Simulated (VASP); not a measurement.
# TaTc (Pm-3m) in VASP: notebook, part 2 of 2

VASP 6.6.1. The steps go on from the part before.

### 3 Single point, r2SCAN

POSCAR

```
TaTc
1.0
    3.1708413200      0.0000000000      0.0000000000
    0.0000000000      3.1708413200      0.0000000000
    0.0000000000      0.0000000000      3.1708413200
Ta Tc
1 1
Direct
    0.0000000000      0.0000000000      0.0000000000
    0.5000000000      0.5000000000      0.5000000000
```

INCAR.step1

```
SYSTEM = TaTc
  ALGO = Normal
  EDIFF = 1E-4
  ENCUT = 520
  GGA = PE
  ISMEAR = -1
  LASPH = .True.
  LCHARG = .False.
  LREAL = .False.
  LWAVE = .True.
  NBANDS = 19
  NELM = 100
  PREC = Accurate
  SIGMA = 0.1
```

INCAR.step2

```
SYSTEM = TaTc
  ALGO = Normal
  EDIFF = 1E-6
  ENCUT = 520
  ISIF = 2
  ISMEAR = -1
  ISTART = 1
  LASPH = .True.
  LCHARG = .False.
  LMIXTAU = .True.
  LREAL = .False.
  LWAVE = .False.
  METAGGA = R2SCAN
  NBANDS = 19
  NELM = 100
  PREC = Accurate
  SIGMA = 0.1
```

KPOINTS

```
k-points
0
Gamma
  11 11 11
  0 0 0
```

Potentials or basis: VASP PAW PBE potentials, release 64 (Ta_pv, Tc_pv).

Command:

```console
$ cat potpaw_PBE.64/Ta_pv/POTCAR potpaw_PBE.64/Tc_pv/POTCAR > POTCAR
$ cp INCAR.step1 INCAR
$ mpirun -np 1 vasp_std > vasp.out
$ cp INCAR.step2 INCAR
$ mpirun -np 1 vasp_std > vasp.out
```

OUTCAR:

```text
SYSTEM = TaTc
   EDIFF = 1E-6
   ENCUT = 520
   ISIF = 2
   ISMEAR = -1
   ISTART = 1
   LASPH = .True.
   LREAL = .False.
   METAGGA = R2SCAN
   NELM = 100
   PREC = Accurate

 ion  position               nearest neighbor table
   1  0.000  0.000  0.000-   2 2.75   2 2.75   2 2.75   2 2.75   2 2.75   2 2.75   2 2.75   2 2.75

   2  0.500  0.500  0.500-   1 2.75   1 2.75   1 2.75   1 2.75   1 2.75   1 2.75   1 2.75   1 2.75

  LATTYP: Found a simple cubic cell.
 ALAT       =     3.1708413200

  Lattice vectors:

 A1 = (   3.1708413200,   0.0000000000,   0.0000000000)
 A2 = (   0.0000000000,   3.1708413200,   0.0000000000)
 A3 = (   0.0000000000,   0.0000000000,   3.1708413200)

Analysis of symmetry for initial positions (statically):
=====================================================================
 Subroutine PRICEL returns:
 Original cell was already a primitive cell.

 Routine SETGRP: Setting up the symmetry group for a
 simple cubic supercell.

 Subroutine GETGRP returns: Found 48 space group operations
 (whereof 48 operations were pure point group operations)
 out of a pool of 48 trial point group operations.

The static configuration has the point symmetry O_h .

[... 158 lines left out ...]
  energy without entropy =      -75.68841511  energy(sigma->0) =      -75.69455342

 E-fermi :   9.2166     XC(G=0): -14.4657

 val. band max:        9.1671006577   @ k =   0.4545   0.0000   0.0000
 cond. band min:       9.3682133365   @ k =   0.3636   0.0909   0.0909
 fundamental gap:      0.2011126788
 Fermi energy:         9.2165816076

 k-point     1 :       0.0000    0.0000    0.0000
  band No.  band energies     occupation
      1     -30.7846      2.00000
      2     -30.7846      2.00000
      3     -30.7846      2.00000
      4     -26.3530      2.00000
      5     -26.3530      2.00000
      6     -26.3530      2.00000
[... 505 lines left out ...]
      6     -26.3898      2.00000
[... 11 lines left out ...]
     18      16.4382      0.00000
     19      20.0468      0.00000

 [... further k-points ...]

------------------------ aborting loop because EDIFF is reached ----------------------------------------

  FORCE on cell =-STRESS in cart. coord.  units (eV):
  Direction    XX          YY          ZZ          XY          YZ          ZX
  --------------------------------------------------------------------------------------
  -------------------------------------------------------------------------------------
  Total        0.1654383      0.1654383      0.1654383      0.0000000      0.0000000     -0.0000000
  in kB        8.3142516      8.3142516      8.3142516      0.0000000      0.0000000     -0.0000000
  external PRESSURE =       8.3142516 kB  Pullay stress =       0.0000000 kB

 VOLUME and BASIS-vectors are now :
 -----------------------------------------------------------------------------
  energy-cutoff  :      520.00
  volume of cell :       31.88
      direct lattice vectors                 reciprocal lattice vectors
     3.170841320  0.000000000  0.000000000     0.315373713  0.000000000  0.000000000
     0.000000000  3.170841320  0.000000000     0.000000000  0.315373713  0.000000000
     0.000000000  0.000000000  3.170841320     0.000000000  0.000000000  0.315373713

 POSITION                                       TOTAL-FORCE (eV/Angst)
 -----------------------------------------------------------------------------------
      0.00000      0.00000      0.00000         0.000000      0.000000      0.000000
      1.58542      1.58542      1.58542         0.000000      0.000000      0.000000
 -----------------------------------------------------------------------------------
    total drift:                                0.000000      0.000000     -0.000000

  FREE ENERGIE OF THE ION-ELECTRON SYSTEM (eV)
  ---------------------------------------------------
  free  energy   TOTEN  =       -75.7006917321 eV

  energy  without entropy=      -75.6884151130  energy(sigma->0) =      -75.69455342
```

OUTCAR.step1:

```text
SYSTEM = TaTc
   EDIFF = 1E-4
   ENCUT = 520
   GGA = PE
   ISMEAR = -1
   LASPH = .True.
   LREAL = .False.
[... 749 lines left out ...]
      0.00000      0.00000      0.00000         0.000000      0.000000      0.000000
      1.58542      1.58542      1.58542         0.000000      0.000000      0.000000
 -----------------------------------------------------------------------------------
    total drift:                                0.000000      0.000000     -0.000000

  FREE ENERGIE OF THE ION-ELECTRON SYSTEM (eV)
  ---------------------------------------------------
  free  energy   TOTEN  =       -23.1449743630 eV

  energy  without entropy=      -23.1291803141  energy(sigma->0) =      -23.13707734
```

OSZICAR.step1:

```text
N       E                     dE             d eps       ncg     rms          rms(c)
DAV:   1     0.244467228280E+03    0.24447E+03   -0.14100E+04  2128   0.131E+03
DAV:   2    -0.180580801405E+02   -0.26253E+03   -0.25789E+03  2379   0.389E+02
DAV:   3    -0.242950108452E+02   -0.62369E+01   -0.61847E+01  2503   0.640E+01
DAV:   4    -0.243395158791E+02   -0.44505E-01   -0.44493E-01  2340   0.579E+00
DAV:   5    -0.243399783099E+02   -0.46243E-03   -0.46243E-03  2363   0.575E-01    0.220E+01
DAV:   6    -0.233949944091E+02    0.94498E+00   -0.14759E+00  2338   0.111E+01    0.903E+00
DAV:   7    -0.232263021734E+02    0.16869E+00   -0.12306E+00  2317   0.683E+00    0.291E+00
DAV:   8    -0.231480186755E+02    0.78283E-01   -0.48535E-01  2235   0.409E+00    0.780E-01
DAV:   9    -0.231449357014E+02    0.30830E-02   -0.10404E-02  2389   0.787E-01    0.106E-01
DAV:  10    -0.231449743630E+02   -0.38662E-04   -0.35561E-04  2302   0.141E-01
   1 F= -.23144974E+02 E0= -.23137077E+02  d E =-.157940E-01
```

It took 62 s on 1 thread of AMD EPYC 9R45 (Zen 5), shared host; peak memory 0.14 GiB.

Results:

```
Free energy            : -75.7007 eV
Pressure               : 0.8 GPa
Band gap on the k mesh : zero (bands 12 and 13 overlap by 1.42 eV)
```

Caveat: the PAW data sets were made with another functional, which shifts forces and pressure a little; spin-orbit coupling is left out, which moves the levels of the heavy elements.

### 4 Single point, r2SCAN

This run uses another cell than the first one, of 16.26 Å³/atom.

POSCAR

```
TaTc
1.0
    3.1918408800      0.0000000000      0.0000000000
    0.0000000000      3.1918408800      0.0000000000
    0.0000000000      0.0000000000      3.1918408800
Ta Tc
1 1
Direct
    0.0000000000      0.0000000000      0.0000000000
    0.5000000000      0.5000000000      0.5000000000
```

INCAR.step1

```
SYSTEM = TaTc
ALGO     = Normal         ! electronic algorithm
EDIFF    = 1E-4           ! SCF threshold, eV
ENCUT    = 520            ! plane-wave cutoff, eV
GGA      = PE             ! functional
ISMEAR   = -1             ! smearing method
LASPH    = .True.         ! aspherical terms in the spheres
LCHARG   = .False.        ! write CHGCAR
LREAL    = .False.        ! projectors in reciprocal space
LWAVE    = .True.         ! write WAVECAR
NBANDS   = 19             ! bands
NELM     = 80             ! most SCF steps
PREC     = Accurate       ! precision mode
SIGMA    = 0.1            ! smearing width, eV
```

INCAR.step2

```
SYSTEM = TaTc
ALGO     = Normal         ! electronic algorithm
EDIFF    = 1E-6           ! SCF threshold, eV
ENCUT    = 520            ! plane-wave cutoff, eV
ISIF     = 2              ! what is computed and relaxed
ISMEAR   = -1             ! smearing method
ISTART   = 1            
LASPH    = .True.         ! aspherical terms in the spheres
LCHARG   = .False.        ! write CHGCAR
LMIXTAU  = .True.       
LREAL    = .False.        ! projectors in reciprocal space
LWAVE    = .False.        ! write WAVECAR
METAGGA  = R2SCAN         ! meta-GGA
NBANDS   = 19             ! bands
NELM     = 80             ! most SCF steps
PREC     = Accurate       ! precision mode
SIGMA    = 0.1            ! smearing width, eV
```

KPOINTS is that of step 3.

Potentials or basis: VASP PAW PBE potentials, release 64 (Ta_pv, Tc_pv).

Command:

```console
$ cat potpaw_PBE.64/Ta_pv/POTCAR potpaw_PBE.64/Tc_pv/POTCAR > POTCAR
$ cp INCAR.step1 INCAR
$ mpirun -np 1 vasp_std > vasp.out
$ cp INCAR.step2 INCAR
$ mpirun -np 1 vasp_std > vasp.out
```

OUTCAR:

```text
SYSTEM = TaTc
   EDIFF = 1E-6
   ENCUT = 520
   ISIF = 2
   ISMEAR = -1
   ISTART = 1
   LASPH = .True.
   LREAL = .False.
   METAGGA = R2SCAN
   NELM = 80
   PREC = Accurate

 ion  position               nearest neighbor table
   1  0.000  0.000  0.000-   2 2.76   2 2.76   2 2.76   2 2.76   2 2.76   2 2.76   2 2.76   2 2.76

   2  0.500  0.500  0.500-   1 2.76   1 2.76   1 2.76   1 2.76   1 2.76   1 2.76   1 2.76   1 2.76

  LATTYP: Found a simple cubic cell.
 ALAT       =     3.1918408800

  Lattice vectors:

[... 716 lines left out ...]

  FORCE on cell =-STRESS in cart. coord.  units (eV):
  Direction    XX          YY          ZZ          XY          YZ          ZX
  --------------------------------------------------------------------------------------
  -------------------------------------------------------------------------------------
  Total       -0.9024197     -0.9024197     -0.9024197     -0.0000000      0.0000000     -0.0000000
  in kB      -44.4626610    -44.4626610    -44.4626610     -0.0000000      0.0000000     -0.0000000
  external PRESSURE =     -44.4626610 kB  Pullay stress =       0.0000000 kB

 VOLUME and BASIS-vectors are now :
 -----------------------------------------------------------------------------
  energy-cutoff  :      520.00
  volume of cell :       32.52
      direct lattice vectors                 reciprocal lattice vectors
     3.191840880  0.000000000  0.000000000     0.313298826  0.000000000  0.000000000
     0.000000000  3.191840880  0.000000000     0.000000000  0.313298826  0.000000000
     0.000000000  0.000000000  3.191840880     0.000000000  0.000000000  0.313298826

 POSITION                                       TOTAL-FORCE (eV/Angst)
 -----------------------------------------------------------------------------------
      0.00000      0.00000      0.00000         0.000000      0.000000      0.000000
      1.59592      1.59592      1.59592         0.000000      0.000000      0.000000
 -----------------------------------------------------------------------------------
    total drift:                                0.000000      0.000000     -0.000000

  FREE ENERGIE OF THE ION-ELECTRON SYSTEM (eV)
  ---------------------------------------------------
  free  energy   TOTEN  =       -75.6939696690 eV

  energy  without entropy=      -75.6817956359  energy(sigma->0) =      -75.68788265
```

OUTCAR.step1:

```text
SYSTEM = TaTc
   EDIFF = 1E-4
   ENCUT = 520
   GGA = PE
   ISMEAR = -1
   LASPH = .True.
   LREAL = .False.
[... 749 lines left out ...]
      0.00000      0.00000      0.00000         0.000000      0.000000      0.000000
      1.59592      1.59592      1.59592         0.000000      0.000000      0.000000
 -----------------------------------------------------------------------------------
    total drift:                                0.000000      0.000000     -0.000000

  FREE ENERGIE OF THE ION-ELECTRON SYSTEM (eV)
  ---------------------------------------------------
  free  energy   TOTEN  =       -23.1490696475 eV

  energy  without entropy=      -23.1334758433  energy(sigma->0) =      -23.14127275
```

OSZICAR.step1:

```text
N       E                     dE             d eps       ncg     rms          rms(c)
DAV:   1     0.248071204325E+03    0.24807E+03   -0.14061E+04  2128   0.131E+03
DAV:   2    -0.177910270571E+02   -0.26586E+03   -0.26086E+03  2360   0.391E+02
DAV:   3    -0.243217940954E+02   -0.65308E+01   -0.64750E+01  2454   0.648E+01
DAV:   4    -0.243719462747E+02   -0.50152E-01   -0.50126E-01  2344   0.602E+00
DAV:   5    -0.243724403978E+02   -0.49412E-03   -0.49412E-03  2377   0.592E-01    0.213E+01
DAV:   6    -0.233989934634E+02    0.97345E+00   -0.15136E+00  2329   0.112E+01    0.859E+00
DAV:   7    -0.232290878376E+02    0.16991E+00   -0.12311E+00  2319   0.677E+00    0.277E+00
DAV:   8    -0.231521322278E+02    0.76956E-01   -0.48258E-01  2229   0.398E+00    0.784E-01
DAV:   9    -0.231490230037E+02    0.31092E-02   -0.10352E-02  2395   0.776E-01    0.109E-01
DAV:  10    -0.231490696475E+02   -0.46644E-04   -0.33752E-04  2308   0.140E-01
   1 F= -.23149070E+02 E0= -.23141273E+02  d E =-.155938E-01
```

It took 61 s on 1 thread of AMD EPYC 9R45 (Zen 5), shared host; peak memory 0.14 GiB.

Results:

* Free energy: -75.6940 eV
* Pressure: -4.4 GPa
* Band gap on the k mesh: zero (bands 12 and 13 overlap by 1.33 eV)

Levels at points of the mesh, in eV from the Fermi level:
| k point | band 8 | band 9 | band 10 | band 11 | band 12 | band 13 | band 14 | band 15 | band 16 | band 17 |
| --- | --- | --- | --- | --- | --- | --- | --- | --- | --- | --- |
| (0.00, 0.00, 0.00) | -5.30 | -5.30 | -1.29 | -1.29 | -1.29 | 2.33 | 2.33 | 5.14 | 5.14 | 5.14 |

Caveat: the cell stands under tension; the PAW data sets were made with another functional, which shifts forces and pressure a little; spin-orbit coupling is left out, which moves the levels of the heavy elements.

### 5 Single point, r2SCAN

This run uses another cell than the first one, of 16.58 Å³/atom.

POSCAR

```
TaTc
1.0
    3.2125677000      0.0000000000      0.0000000000
    0.0000000000      3.2125677000      0.0000000000
    0.0000000000      0.0000000000      3.2125677000
Ta Tc
1 1
Direct
    0.0000000000      0.0000000000      0.0000000000
    0.5000000000      0.5000000000      0.5000000000
```

INCAR.step1

```
PREC = Accurate
ENCUT = 520
ISMEAR = -1
SIGMA = 0.1
LREAL = False
LASPH = True
NELM = 100
NBANDS = 19
GGA = PE
ALGO = Normal
EDIFF = 1E-4
LWAVE = True
LCHARG = False
```

INCAR.step2

```
PREC = Accurate
ENCUT = 520
EDIFF = 1E-7
ISMEAR = -1
SIGMA = 0.1
LREAL = False
LASPH = True
NELM = 100
ALGO = Normal
ISIF = 2
LWAVE = False
LCHARG = False
METAGGA = R2SCAN
LMIXTAU = True
NBANDS = 19
ISTART = 1
```

KPOINTS

```
Automatic mesh
0
Gamma
  11 11 11
```

Potentials or basis: VASP PAW PBE potentials, release 64 (Ta_pv, Tc_pv).

Command:

```console
$ cat potpaw_PBE.64/Ta_pv/POTCAR potpaw_PBE.64/Tc_pv/POTCAR > POTCAR
$ cp INCAR.step1 INCAR
$ mpirun -np 1 vasp_std > vasp.out
$ cp INCAR.step2 INCAR
$ mpirun -np 1 vasp_std > vasp.out
```

OUTCAR:

```text
PREC = Accurate
   ENCUT = 520
   EDIFF = 1E-7
   ISMEAR = -1
   LREAL = False
   LASPH = True
   NELM = 100
   ISIF = 2
   METAGGA = R2SCAN
   ISTART = 1

 ion  position               nearest neighbor table
   1  0.000  0.000  0.000-   2 2.78   2 2.78   2 2.78   2 2.78   2 2.78   2 2.78   2 2.78   2 2.78

   2  0.500  0.500  0.500-   1 2.78   1 2.78   1 2.78   1 2.78   1 2.78   1 2.78   1 2.78   1 2.78

  LATTYP: Found a simple cubic cell.
 ALAT       =     3.2125677000

  Lattice vectors:

 A1 = (   3.2125677000,   0.0000000000,   0.0000000000)
 A2 = (   0.0000000000,   3.2125677000,   0.0000000000)
 A3 = (   0.0000000000,   0.0000000000,   3.2125677000)

Analysis of symmetry for initial positions (statically):
=====================================================================
 Subroutine PRICEL returns:
 Original cell was already a primitive cell.

 Routine SETGRP: Setting up the symmetry group for a
 simple cubic supercell.

 Subroutine GETGRP returns: Found 48 space group operations
 (whereof 48 operations were pure point group operations)
 out of a pool of 48 trial point group operations.

[... 158 lines left out ...]
  free energy    TOTEN  =       -75.66726827 eV

  energy without entropy =      -75.65505337  energy(sigma->0) =      -75.66116082

 E-fermi :   8.7195     XC(G=0): -14.2219

 val. band max:        8.6827508266   @ k =   0.4545   0.0000   0.0000
 cond. band min:       8.9229551550   @ k =   0.3636   0.0909   0.0909
 fundamental gap:      0.2402043284
 Fermi energy:         8.7194814732

 k-point     1 :       0.0000    0.0000    0.0000
  band No.  band energies     occupation
      1     -31.2589      2.00000
      2     -31.2589      2.00000
      3     -31.2589      2.00000
      4     -26.9498      2.00000
      5     -26.9498      2.00000
      6     -26.9498      2.00000
[... 505 lines left out ...]
      6     -26.9803      2.00000
[... 11 lines left out ...]
     18      15.6101      0.00000
     19      19.4096      0.00000

 [... further k-points ...]

------------------------ aborting loop because EDIFF is reached ----------------------------------------

  FORCE on cell =-STRESS in cart. coord.  units (eV):
  Direction    XX          YY          ZZ          XY          YZ          ZX
  --------------------------------------------------------------------------------------
  -------------------------------------------------------------------------------------
  Total       -1.9049261     -1.9049261     -1.9049261     -0.0000000      0.0000000      0.0000000
  in kB      -92.0517086    -92.0517086    -92.0517086     -0.0000000      0.0000000      0.0000000
  external PRESSURE =     -92.0517086 kB  Pullay stress =       0.0000000 kB

 VOLUME and BASIS-vectors are now :
 -----------------------------------------------------------------------------
  energy-cutoff  :      520.00
  volume of cell :       33.16
      direct lattice vectors                 reciprocal lattice vectors
     3.212567700  0.000000000  0.000000000     0.311277487  0.000000000  0.000000000
     0.000000000  3.212567700  0.000000000     0.000000000  0.311277487  0.000000000
     0.000000000  0.000000000  3.212567700     0.000000000  0.000000000  0.311277487

 POSITION                                       TOTAL-FORCE (eV/Angst)
 -----------------------------------------------------------------------------------
      0.00000      0.00000      0.00000         0.000000      0.000000      0.000000
      1.60628      1.60628      1.60628         0.000000      0.000000      0.000000
 -----------------------------------------------------------------------------------
    total drift:                                0.000000      0.000000     -0.000000

  FREE ENERGIE OF THE ION-ELECTRON SYSTEM (eV)
  ---------------------------------------------------
  free  energy   TOTEN  =       -75.6672682673 eV

  energy  without entropy=      -75.6550533705  energy(sigma->0) =      -75.66116082
```

Run time: 65 s. Hardware: 1 thread of AMD EPYC 9R45 (Zen 5), shared host; peak memory 0.14 GiB.

What came out:

* Free energy: -75.6673 eV
* Pressure: -9.2 GPa
* Band gap on the k mesh: zero (bands 12 and 13 overlap by 1.24 eV)

Caveat: the cell stands under tension; the PAW data sets were made with another functional, which shifts forces and pressure a little; spin-orbit coupling is left out, which moves the levels of the heavy elements.

### 6 Summary

```csv
cell,k mesh,gap on the mesh (eV),pressure (GPa)
"a = 3.171 Å, 2 atoms",10 × 10 × 10,none,0.8
"a = 3.171 Å, 2 atoms",11 × 11 × 11,none,0.8
"a = 3.192 Å, 2 atoms",11 × 11 × 11,none,-4.4
"a = 3.213 Å, 2 atoms",11 × 11 × 11,none,-9.2
```

Alike in all rows: task single point; level r2SCAN; potentials or basis VASP PAW PBE potentials, release 64 (Ta_pv, Tc_pv); no spin polarisation; cutoff (eV) 520; smearing fermi-dirac 0.1 eV.

Caveats: the PAW data sets were made with another functional, which shifts forces and pressure a little; spin-orbit coupling is left out, which moves the levels of the heavy elements; the cell stands under tension (at least some runs).

Absolute energies hang on the potentials; compare differences alone.

The gap in the log of VASP goes by the Fermi energy; the results here count the filled bands.